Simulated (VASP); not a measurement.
# YbTlS2 (R-3m) in VASP: single point with LDA

Aim: the single point of YbTlS2 with LDA.

Everything below comes from runs of VASP 6.6.1. Logs are shortened: lines on timing, memory, paths and dates and some standing lists are left out, and cuts for length are marked.

### 1 The cell of the first run

It takes space group R-3m (No. 166, trigonal). Conventional cell: a = 4.092 Å, b = 4.092 Å, c = 20.258 Å, α = 90.00°, β = 90.00°, γ = 120.00°. Yb (site symmetry -3m) has 6 S at 2.82 Å within 3.7 Å. Tl (site symmetry -3m) has 6 S at 3.00 Å within 3.9 Å. Within 3.7 Å of S (site symmetry 3m) lie 3 Yb at 2.82 Å and 3 Tl at 3.00 Å.

### 2 Single point, LDA

The input, INCAR:

```
SYSTEM = YbTlS2
PREC = Accurate ; ENCUT = 520
EDIFF = 1E-7 ; ISMEAR = 1
SIGMA = 0.05 ; LREAL = .False.
LASPH = .True. ; NELM = 60
ALGO = Normal ; ISIF = 2
LWAVE = .False. ; LCHARG = .True.
GGA = CA ; LELF = .True.
LVHAR = .True. ; NBANDS = 32
```

The input, KPOINTS:

```
regular mesh
0
Gamma
  7 7 7
  0 0 0
```

The input, POSCAR:

```
YbTlS2
1.0
    2.0458500000      1.1811700000      6.7526300000
   -2.0458500000      1.1811700000      6.7526300000
    0.0000000000     -2.3623400000      6.7526300000
Yb Tl S
1 1 2
Direct
    0.0000000000      0.0000000000      0.0000000000
    0.5000000000      0.5000000000      0.5000000000
    0.2577100000      0.2577100000      0.2577100000
    0.7422900000      0.7422900000      0.7422900000
```

Potentials or basis: VASP PAW PBE potentials, release 64 (Yb, Tl_d, S).

On the command line:

```sh
$ cat potpaw_PBE.64/Yb/POTCAR potpaw_PBE.64/Tl_d/POTCAR potpaw_PBE.64/S/POTCAR > POTCAR
$ mpirun -np 1 vasp_std > vasp.out
```

OUTCAR:

```text
SYSTEM = YbTlS2
   PREC = Accurate
   ENCUT = 520
   EDIFF = 1E-7
   ISMEAR = 1
   LREAL = .False.
   LASPH = .True.
   NELM = 60
   ISIF = 2
   GGA = CA

 ion  position               nearest neighbor table
   1  0.000  0.000  0.000-   4 2.82   3 2.82   4 2.82   4 2.82   3 2.82   3 2.82
   2  0.500  0.500  0.500-   3 3.00   4 3.00   3 3.00   3 3.00   4 3.00   4 3.00
   3  0.258  0.258  0.258-   1 2.82   1 2.82   1 2.82   2 3.00   2 3.00   2 3.00
   4  0.742  0.742  0.742-   1 2.82   1 2.82   1 2.82   2 3.00   2 3.00   2 3.00

  LATTYP: Found a trigonal (rhomboedric) cell.
 ALAT       =     7.1539273625
 COS(alpha) =     0.8364356997

  Lattice vectors:

 A1 = (   2.0458500000,   1.1811700000,   6.7526300000)
 A2 = (  -2.0458500000,   1.1811700000,   6.7526300000)
 A3 = (   0.0000000000,  -2.3623400000,   6.7526300000)

Analysis of symmetry for initial positions (statically):
=====================================================================
 Subroutine PRICEL returns:
 Original cell was already a primitive cell.

 Routine SETGRP: Setting up the symmetry group for a
 trigonal (rhombohedral) supercell.

 Subroutine GETGRP returns: Found 12 space group operations
 (whereof 12 operations were pure point group operations)
 out of a pool of 12 trial point group operations.

The static configuration has the point symmetry D_3d.

Analysis of symmetry for dynamics (positions and initial velocities):
=====================================================================
 Subroutine PRICEL returns:
 Original cell was already a primitive cell.

 Routine SETGRP: Setting up the symmetry group for a
 trigonal (rhombohedral) supercell.

 Subroutine GETGRP returns: Found 12 space group operations
 (whereof 12 operations were pure point group operations)
 out of a pool of 12 trial point group operations.

The dynamic configuration has the point symmetry D_3d.

 Subroutine INISYM returns: Found 12 space group operations
 (whereof 12 operations are pure point group operations),
 and found     1 'primitive' translations

----------------------------------------------------------------------------------------

                                     Primitive cell

  volume of cell :      97.9062

  direct lattice vectors                    reciprocal lattice vectors
     2.045850000  1.181170000  6.752630000     0.244397194  0.141103031  0.049363483
    -2.045850000  1.181170000  6.752630000    -0.244397194  0.141103031  0.049363483
     0.000000000 -2.362340000  6.752630000     0.000000000 -0.282206061  0.049363483

  length of vectors
     7.153927363  7.153927363  7.153926348     0.286490501  0.286490501  0.286490863

  position of ions in fractional coordinates (direct lattice)
     0.000000000  0.000000000  0.000000000
     0.500000000  0.500000000  0.500000000
     0.257710000  0.257710000  0.257710000
     0.742290000  0.742290000  0.742290000

  ion indices of the primitive-cell ions
   primitive index   ion index
                 1           1
                 2           2
                 3           3
                 4           4

----------------------------------------------------------------------------------------

 KPOINTS: regular mesh

Automatic generation of k-mesh.
 Grid dimensions read from file:
 generate k-points for:    7    7    7

 Generating k-lattice:

  Cartesian coordinates                     Fractional coordinates (reciprocal lattice)
     0.034913885  0.020157576  0.007051926     0.142857143  0.000000000  0.000000000
    -0.034913885  0.020157576  0.007051926     0.000000000  0.142857143  0.000000000
     0.000000000 -0.040315152  0.007051926     0.000000000  0.000000000  0.142857143

  Length of vectors
     0.040927214  0.040927214  0.040927266

  Shift w.r.t. Gamma in fractional coordinates (k-lattice)
     0.000000000  0.000000000  0.000000000

 Subroutine IBZKPT returns following result:
 ===========================================

 Found     44 irreducible k-points:

 Following reciprocal coordinates:
            Coordinates               Weight
  0.000000  0.000000  0.000000      1.000000
  0.142857 -0.000000 -0.000000      6.000000
  0.285714 -0.000000 -0.000000      6.000000
  0.428571 -0.000000  0.000000      6.000000
  0.142857  0.142857 -0.000000      6.000000
  0.285714  0.142857  0.000000     12.000000
[... 16 lines left out ...]
  0.285714  0.285714  0.142857      6.000000
  0.428571  0.285714  0.142857     12.000000
 [... further k-points ...]
   k-points           NKPTS =     44   k-points in BZ     NKDIM =     44   number of bands    NBANDS=     32
   number of dos      NEDOS =    301   number of ions     NIONS =      4
   total plane-waves  NPLWV = 157464
   dimension x,y,z NGX =    54 NGY =   54 NGZ =   54
   dimension x,y,z NGXF=   108 NGYF=  108 NGZF=  108
   ions per type =               1   1   2
   NGX,Y,Z   is equivalent  to a cutoff of  12.55, 12.55, 12.55 a.u.
   NGXF,Y,Z  is equivalent  to a cutoff of  25.10, 25.10, 25.10 a.u.
 SYSTEM =  YbTlS2
   PREC   = accura    normal or accurate (medium, high low for compatibility)
   ISTART =      0    job   : 0-new  1-cont  2-samecut
   ICHARG =      2    charge: 1-file 2-atom 10-const
   ISPIN  =      1    spin polarized calculation?
   LNONCOLLINEAR =      F non collinear calculations
   LSORBIT =      F    spin-orbit coupling
   LASPH  =      T    aspherical Exc in radial PAW
   ENCUT  =  520.0 eV  38.22 Ry    6.18 a.u.  13.30 13.30 13.30*2*pi/ulx,y,z
   NELM   =     60;   NELMIN=  2; NELMDL= -5     # of ELM steps
   EDIFF  = 0.1E-06   stopping-criterion for ELM
   LREAL  =      F    real-space projection
   EDIFFG = 0.1E-05   stopping-criterion for IOM
   NSW    =      0    number of steps for IOM
   IBRION =     -1    ionic relax: 0-MD 1-quasi-New 2-CG
   NFREE  =      0    steps in history (QN), initial steepest desc. (CG)
   ISIF   =      2    stress and relaxation
   ISYM   =      2    0-nonsym 1-usesym 2-fastsym
   POTIM  = 0.5000    time-step for ionic-motion
   TEBEG  =    0.0;   TEEND  =   0.0 temperature during run
   PSTRESS=    0.0 pullay stress
   NELECT =      49.0000    total number of electrons
   NUPDOWN=      -1.0000    fix difference up-down
   EMIN   =  10.00;   EMAX   =-10.00  energy-range for DOS
   EFERMI =   0.00;   METHOD = LEGACY
   ISMEAR =     1;   SIGMA  =   0.05  broadening in eV -4-tet -1-fermi 0-gaus
   EFERMI_NEDOS =   21; number of points for ismear=-14 and -15
   IALGO  =     38    algorithm
   IMIX   =      4    mixing-type and parameters
     AMIX     =   0.40;   BMIX     =  1.00
     AMIX_MAG =   1.60;   BMIX_MAG =  1.00
  volume/ion in A,a.u.               =      24.48       165.18
  Fermi-wavevector in a.u.,A,eV,Ry     =   1.299781  2.456229 22.986086  1.689430
  Thomas-Fermi vector in A             =   2.431022
   LORBIT       =      0    0 simple, 1 ext, 2 COOP (PROOUT), +10 PAW based schemes
   GGA     = CA    functional components
   LHFCALC =     F    Hartree Fock is set to
   AEXX    =    0.0000 exact exchange contribution
   IVDW    =     0    specifies the selected vdW correction
   LEPSILON=     F    determine dielectric tensor
   LRPA    =     F    only Hartree local field effects (RPA)
 non-spin polarized calculation
 Methfessel and Paxton  Order N= 1 SIGMA  =   0.05
  energy-cutoff  :      520.00
  volume of cell :       97.91
 maximum number of plane-waves:      2689
 NGX is ok and might be reduce to    54
   NGX = 27   NGY = 27   NGZ = 27

 number of electron      49.0000007 magnetization

 Free energy of the ion-electron system (eV)
  ---------------------------------------------------
  ext. energy  EPLUGINS =         0.00000000
  ---------------------------------------------------
  free energy    TOTEN  =       -21.37225284 eV

  energy without entropy =      -21.37237394  energy(sigma->0) =      -21.37229320

 E-fermi :   3.4643     XC(G=0): -10.2767

 val. band max:        3.4556457114   @ k =   0.0000   0.0000   0.0000
 cond. band min:       3.4661798695   @ k =   0.2857   0.2857   0.1429
 fundamental gap:      0.0105341581
 Fermi energy:         3.4642804509

 k-point     1 :       0.0000    0.0000    0.0000
  band No.  band energies     occupation
      1     -47.3585      2.00000
      2     -19.8257      2.00000
      3     -19.7390      2.00000
      4     -19.7389      2.00000
      5      -9.0191      2.00000
      6      -8.0257      2.00000
[... 24 lines left out ...]
     31       8.9004      0.00000
     32       9.4325      0.00000

 k-point     2 :       0.1429   -0.0000   -0.0000
  band No.  band energies     occupation
      1     -47.3580      2.00000
      2     -19.8199      2.00000
      3     -19.7642      2.00000
      4     -19.7443      2.00000
      5      -8.8739      2.00000
      6      -8.1064      2.00000
[... 24 lines left out ...]
     31       8.5898      0.00000
     32       9.8822      0.00000

 k-point     3 :       0.2857   -0.0000   -0.0000
  band No.  band energies     occupation
      1     -47.3567      2.00000
      2     -19.8212      2.00000
      3     -19.8057      2.00000
      4     -19.7562      2.00000
      5      -8.5511      2.00000
      6      -8.2143      2.00000
[... 24 lines left out ...]
     31       8.7396      0.00000
     32       9.9262      0.00000

 k-point     4 :       0.4286   -0.0000    0.0000
  band No.  band energies     occupation
      1     -47.3558      2.00000
      2     -19.8646      2.00000
      3     -19.7957      2.00000
      4     -19.7657      2.00000
      5      -8.3507      2.00000
      6      -8.2063      2.00000
[... 654 lines left out ...]
     31       8.6980      0.00000
     32       9.8935      0.00000

 k-point    23 :       0.2857    0.2857    0.1429
  band No.  band energies     occupation
      1     -47.3580      2.00000
      2     -19.8201      2.00000
      3     -19.7642      2.00000
      4     -19.7442      2.00000
      5      -8.7810      2.00000
      6      -8.2232      2.00000
[... 24 lines left out ...]
     31       8.1477      0.00000
     32       9.8731      0.00000

 k-point    24 :       0.4286    0.2857    0.1429
  band No.  band energies     occupation
      1     -47.3571      2.00000
      2     -19.8107      2.00000
      3     -19.8010      2.00000
      4     -19.7564      2.00000
      5      -8.5630      2.00000
      6      -8.2670      2.00000
[... 24 lines left out ...]
     31       8.7125      0.00000
     32      10.1586      0.00000

 [... further k-points ...]

------------------------ aborting loop because EDIFF is reached ----------------------------------------

  FORCE on cell =-STRESS in cart. coord.  units (eV):
  Direction    XX          YY          ZZ          XY          YZ          ZX
  --------------------------------------------------------------------------------------
  -------------------------------------------------------------------------------------
  Total       -3.2597198     -3.2597085     -1.5917375      0.0000000      0.0000000      0.0000000
  in kB      -53.3433702    -53.3431852    -26.0478343      0.0000000      0.0000000      0.0000000
  external PRESSURE =     -44.2447966 kB  Pullay stress =       0.0000000 kB

 VOLUME and BASIS-vectors are now :
 -----------------------------------------------------------------------------
  energy-cutoff  :      520.00
  volume of cell :       97.91
      direct lattice vectors                 reciprocal lattice vectors
     2.045850000  1.181170000  6.752630000     0.244397194  0.141103031  0.049363483
    -2.045850000  1.181170000  6.752630000    -0.244397194  0.141103031  0.049363483
     0.000000000 -2.362340000  6.752630000     0.000000000 -0.282206061  0.049363483

 POSITION                                       TOTAL-FORCE (eV/Angst)
 -----------------------------------------------------------------------------------
      0.00000      0.00000      0.00000         0.000000      0.000000      0.000000
      0.00000      0.00000     10.12894        -0.000000      0.000000      0.000000
      0.00000      0.00000      5.22066         0.000000     -0.000000      0.825202
      0.00000      0.00000     15.03723         0.000000     -0.000000     -0.825202
 -----------------------------------------------------------------------------------
    total drift:                                0.000000      0.000000     -0.000000

  FREE ENERGIE OF THE ION-ELECTRON SYSTEM (eV)
  ---------------------------------------------------
  free  energy   TOTEN  =       -21.3722528353 eV

  energy  without entropy=      -21.3723739407  energy(sigma->0) =      -21.37229320
```

Wall time 13 min (1 thread of AMD EPYC 7R13 (Zen 3), shared host); peak memory 0.39 GiB.

What came out:

```yaml
Free_energy: -21.3723 eV
Pressure: -4.4 GPa
Largest_force: 0.825 eV/Å
```

Forces in eV/Å, atoms in the order of the input:
```
Yb   0.000  0.000  0.000
Tl   0.000  0.000  0.000
S    0.000  0.000  0.825
S    0.000  0.000 -0.825
```

Stress tensor (GPa, compression positive):
```
-5.33  0.00  0.00
 0.00 -5.33  0.00
 0.00  0.00 -2.60
```

Levels at points of the mesh, in eV from the Fermi level:
```tsv
k point	band 20	band 21	band 22	band 23	band 24	band 25	band 26	band 27	band 28	band 29
(0.00, 0.00, 0.00)	-0.21	-0.20	-0.20	-0.01	0.01	0.01	3.11	3.80	3.80	3.88
```

Caveat: the PAW data sets were made with another functional, which shifts forces and pressure a little; spin-orbit coupling is left out, which moves the levels of the heavy elements; without U or exact exchange the f levels are misplaced, which can shift volumes. Spin polarisation is off, so any magnetic state and its effect on volume and gap are missing.
